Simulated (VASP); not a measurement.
# ZnS (F-43m): band edges, masses and strain, part 3 of 3

Wanted: where the band edges of ZnS lie, how heavy the carriers are and how strain moves the gap. The start is a cell from a database of measured crystal structures.

VASP 6.6.1, plane waves and PAW; the level of theory is named at each step.

So far. Step 12 (Bands of the strained cell, strain hydrostatic 0.5 %): Between step 8 and this run (strain hydrostatic 0.5 %) the value for the least gap on mesh and path moves from 1.98 eV to 1.91 eV. Step 14 (Bands of the strained cell, strain along x -0.5 %): The run ends at a pressure of -1.70 GPa.

The database entry behind the starting cell differs from later determinations by our own check (about 0.1 % short), so it need not match the best structure at ambient conditions.

### Step 18. Orbitals for bands with HSE06

This step: PBE; plane waves and PAW (Zn, S) (VASP 6.6.1).

The hybrid starts from PBE orbitals, which saves many expensive cycles.

The input, INCAR:

```
SYSTEM = ZnS
PREC = Accurate
ENCUT = 400
EDIFF = 1E-05
NELM = 100
ISMEAR = 0
SIGMA = 0.02
LREAL = .FALSE.
ALGO = Normal
GGA = PE
NBANDS = 15
LORBIT = 11
LWAVE = .TRUE.
LCHARG = .FALSE.
KPAR = 4
```

The input, POSCAR:

```
ZnS
1.0
    0.0000000000      2.7020000000      2.7020000000
    2.7020000000      0.0000000000      2.7020000000
    2.7020000000      2.7020000000      0.0000000000
Zn S
1 1
Direct
    0.7500000000      0.7500000000      0.7500000000
    0.0000000000      0.0000000000      0.0000000000
```

The input, KPOINTS:

```
Automatic mesh
0
Gamma
6 6 6
0 0 0
```

The projector-augmented-wave data sets are Zn and S (PBE family, release 64).

Run with:

```console
> mpirun -np 4 vasp_std
```

Elapsed: 4 s, on 4 MPI ranks of Intel Xeon Platinum 8259CL at 2.50GHz (Skylake/Cascade Lake), shared host; peak memory 0.56 GiB; 14 s of CPU time.

This step gave:

```
SCF cycles                     : 11
bands                          : 15
irreducible k-points           : 16
symmetry operations            : 24
free energy (TOTEN)            : -6.841 eV
Fermi energy                   : 2.23 eV
pressure                       : 1.528 GPa
gap on the k-mesh              : 2.111 eV
least direct gap on the k-mesh : 2.111 eV
```

At this level the gap is 2.11 eV on the k-mesh of the self-consistent run, which can miss the band edges.

### Step 19. Bands with HSE06

This step: HSE06; plane waves and PAW (Zn, S) (VASP 6.6.1).

A quarter of screened exact exchange corrects much of the semilocal gap error; its cost forces a coarser mesh.

The input, INCAR:

```
SYSTEM = ZnS
PREC = Accurate
ENCUT = 400
EDIFF = 1E-06
NELM = 100
ISMEAR = 0
SIGMA = 0.02
LREAL = .FALSE.
ALGO = Normal
LHFCALC = .TRUE.
AEXX = 0.25
GGA = PE
HFSCREEN = 0.2
LASPH = .TRUE.
NBANDS = 15
PRECFOCK = Fast
LORBIT = 11
LWAVE = .FALSE.
LCHARG = .FALSE.
KPAR = 4
ISIF = 2
```

POSCAR is that of step 18.

KPOINTS is that of step 18.

The input, KPOINTS_OPT:

```
Line mode
8
Line-mode
Reciprocal
  0.00000000   0.00000000   0.00000000 GAMMA
  0.50000000   0.00000000   0.50000000 X

  0.50000000   0.00000000   0.50000000 X
  0.50000000   0.25000000   0.75000000 W

  0.50000000   0.25000000   0.75000000 W
  0.37500000   0.37500000   0.75000000 K

  0.37500000   0.37500000   0.75000000 K
  0.00000000   0.00000000   0.00000000 GAMMA

  0.00000000   0.00000000   0.00000000 GAMMA
  0.50000000   0.50000000   0.50000000 L

  0.50000000   0.50000000   0.50000000 L
  0.62500000   0.25000000   0.62500000 U

  0.62500000   0.25000000   0.62500000 U
  0.50000000   0.25000000   0.75000000 W

  0.50000000   0.25000000   0.75000000 W
  0.50000000   0.50000000   0.50000000 L

  0.50000000   0.50000000   0.50000000 L
  0.37500000   0.37500000   0.75000000 K

  0.62500000   0.25000000   0.62500000 U
  0.50000000   0.00000000   0.50000000 X
```

The run starts from files that an earlier step left in the folder.

Run with:

```console
> mpirun -np 4 vasp_std
```

Run time: 16 min. Hardware: 4 MPI ranks; peak memory 1.1 GiB.

Numbers from this step:

- SCF cycles: 10
- free energy (TOTEN): -8.389 eV
- Fermi energy: 1.498 eV
- pressure: 0.6011 GPa
- least gap on mesh and path: 3.343 eV
- least direct gap on mesh and path: 3.343 eV

Electronic bands along the path, in eV, zero at the valence-band top; v1 is the highest filled band, c1 the lowest empty one:

| point | v4 | v3 | v2 | v1 | c1 | c2 | c3 | c4 |
| --- | --- | --- | --- | --- | --- | --- | --- | --- |
| Γ | -7.40 | 0.00 | 0.00 | 0.00 | 3.34 | 7.70 | 7.70 | 7.70 |
| 0.43 of the way | -7.38 | -2.29 | -1.05 | -1.05 | 5.57 | 6.08 | 9.47 | 9.47 |
| X | -7.13 | -4.99 | -2.35 | -2.35 | 4.39 | 5.28 | 12.57 | 13.72 |
| 0.43 of the way | -7.06 | -4.94 | -2.60 | -2.56 | 5.09 | 5.93 | 11.47 | 11.86 |
| W | -6.96 | -4.83 | -2.98 | -2.87 | 6.80 | 7.56 | 9.25 | 9.44 |
| 0.57 of the way | -6.99 | -4.87 | -3.26 | -2.22 | 5.78 | 7.34 | 10.05 | 10.56 |
| K | -7.01 | -4.90 | -3.35 | -1.92 | 5.24 | 7.30 | 10.78 | 11.30 |
| 0.57 of the way | -7.38 | -2.85 | -1.40 | -0.37 | 5.52 | 7.47 | 8.47 | 8.52 |
| Γ | -7.40 | 0.00 | 0.00 | 0.00 | 3.34 | 7.70 | 7.70 | 7.70 |
| 0.43 of the way | -7.41 | -2.51 | -0.39 | -0.39 | 4.69 | 7.94 | 8.28 | 8.28 |
| L | -7.17 | -5.61 | -0.92 | -0.92 | 4.56 | 8.20 | 8.20 | 10.23 |
| 0.43 of the way | -7.12 | -5.36 | -2.00 | -1.22 | 5.57 | 7.48 | 9.01 | 10.21 |
| U | -7.01 | -4.90 | -3.35 | -1.92 | 5.24 | 7.30 | 10.78 | 11.30 |
| 0.43 of the way | -6.99 | -4.87 | -3.26 | -2.22 | 5.78 | 7.34 | 10.05 | 10.56 |
| W | -6.96 | -4.83 | -2.98 | -2.87 | 6.80 | 7.56 | 9.25 | 9.44 |
| 0.57 of the way | -7.10 | -5.28 | -2.21 | -1.38 | 5.91 | 7.22 | 9.18 | 10.27 |
| L | -7.17 | -5.61 | -0.92 | -0.92 | 4.56 | 8.20 | 8.20 | 10.23 |
| 0.43 of the way | -7.12 | -5.36 | -2.00 | -1.22 | 5.57 | 7.48 | 9.01 | 10.21 |
| K | -7.01 | -4.90 | -3.35 | -1.92 | 5.24 | 7.30 | 10.78 | 11.30 |
| jump to U | -7.01 | -4.90 | -3.35 | -1.92 | 5.24 | 7.30 | 10.78 | 11.30 |
| 0.43 of the way | -7.07 | -4.95 | -2.86 | -2.20 | 4.82 | 6.00 | 11.69 | 12.49 |
| X | -7.13 | -4.99 | -2.35 | -2.35 | 4.39 | 5.28 | 12.57 | 13.72 |

Of the projections kept (Zn, S), the largest for each band there; the rest of the weight can lie on other orbitals:

| point | v4 | v3 | v2 | v1 | c1 | c2 | c3 | c4 |
| --- | --- | --- | --- | --- | --- | --- | --- | --- |
| Γ | Zn 1.00 | S 0.78 | S 0.78 | S 0.78 | Zn 0.50 | Zn 0.98 | Zn 0.98 | Zn 0.98 |
| X | Zn 0.96 | Zn 0.59 | S 0.74 | S 0.74 | Zn 0.78 | Zn 0.83 | S 0.77 | Zn 0.59 |
| W | Zn 0.96 | Zn 0.51 | S 0.66 | S 0.73 | S 0.59 | Zn 0.56 | Zn 0.76 | Zn 0.75 |
| K | Zn 0.96 | Zn 0.52 | S 0.68 | S 0.74 | Zn 0.79 | Zn 0.52 | S 0.61 | Zn 0.64 |
| Γ | Zn 1.00 | S 0.78 | S 0.78 | S 0.78 | Zn 0.50 | Zn 0.98 | Zn 0.98 | Zn 0.98 |
| L | Zn 0.98 | S 0.57 | S 0.76 | S 0.75 | Zn 0.71 | Zn 0.92 | Zn 0.92 | S 0.78 |

At this level the gap is 3.34 eV.

The path shows a direct gap of 3.34 eV (valence top at Γ, conduction bottom at Γ).

### Step 20. Outcome

| Property | Result |
| --- | --- |
| gap, PBEsol | 1.98 eV |
| gap with spin-orbit coupling | 1.96 eV |
| gap, HSE06 without spin-orbit coupling | 3.34 eV |
| electron masses, over edge bands and x, y, z, with spin-orbit coupling | 0.16 to 0.16 electron masses |
| hole masses, over edge bands and x, y, z, with spin-orbit coupling | 0.24 to 0.68 electron masses |
| mean electronic dielectric constant | 6.08 |

In this F-43m structure, which need not be the stable phase, the PBEsol gap is 1.98 eV and direct. Spin-orbit coupling changes the gap by -0.02 eV. HSE06, on a coarser mesh, gives 3.34 eV, 1.37 eV more. The two step lengths give masses within 10 % of each other, so the edges are near parabolic along x, y and z; other directions were not tested. The strain series leaves spin-orbit coupling out, which changes how the degenerate top splits under uniaxial strain, so those slopes would differ with it. Stretching all axes by 0.5 % moves the gap by -64 meV. Where a small direct gap sets a mass, a semilocal functional that makes the gap too small makes the mass too light; phonons, excitons and temperature are left out.

Computed beside measured:

```
                  quantity  measured           PBEsol  PBEsol, spin-orbit coupling            HSE06
band gap (direct gap) (eV)      3.85  1.98 (-1.87 eV)              1.96 (-1.89 eV)  3.34 (-0.51 eV)
```

Cost of the run behind each value, in core time: PBEsol 2.7 min, PBEsol, spin-orbit coupling 8.2 min, HSE06 63 min.

Measured values from arxiv:0911.5022 (2009).

How well it matches: For the band gap, of the levels listed nearest comes HSE06 (-0.51 eV, fair agreement) and farthest PBEsol, spin-orbit coupling (-1.89 eV, a clear miss). Zero-point and thermal motion shift the measured gap.

[Lines on the potential files, build, host, timing and source positions are cut from VASP's logs without a mark.]

[Logs are printed without paths, hosts, clocks, repeated set-up lines and the standing remarks that a program may print on its own settings, such as how far it seeks lower states.]

[Hosts, paths, dates, database ids (printed as entryN), source tags and the programs' standing remarks are cut or masked in the printed files.]

[In band tables of VASP the shares of atoms and orbitals are scaled to a sum of 1 inside the atoms' spheres.]
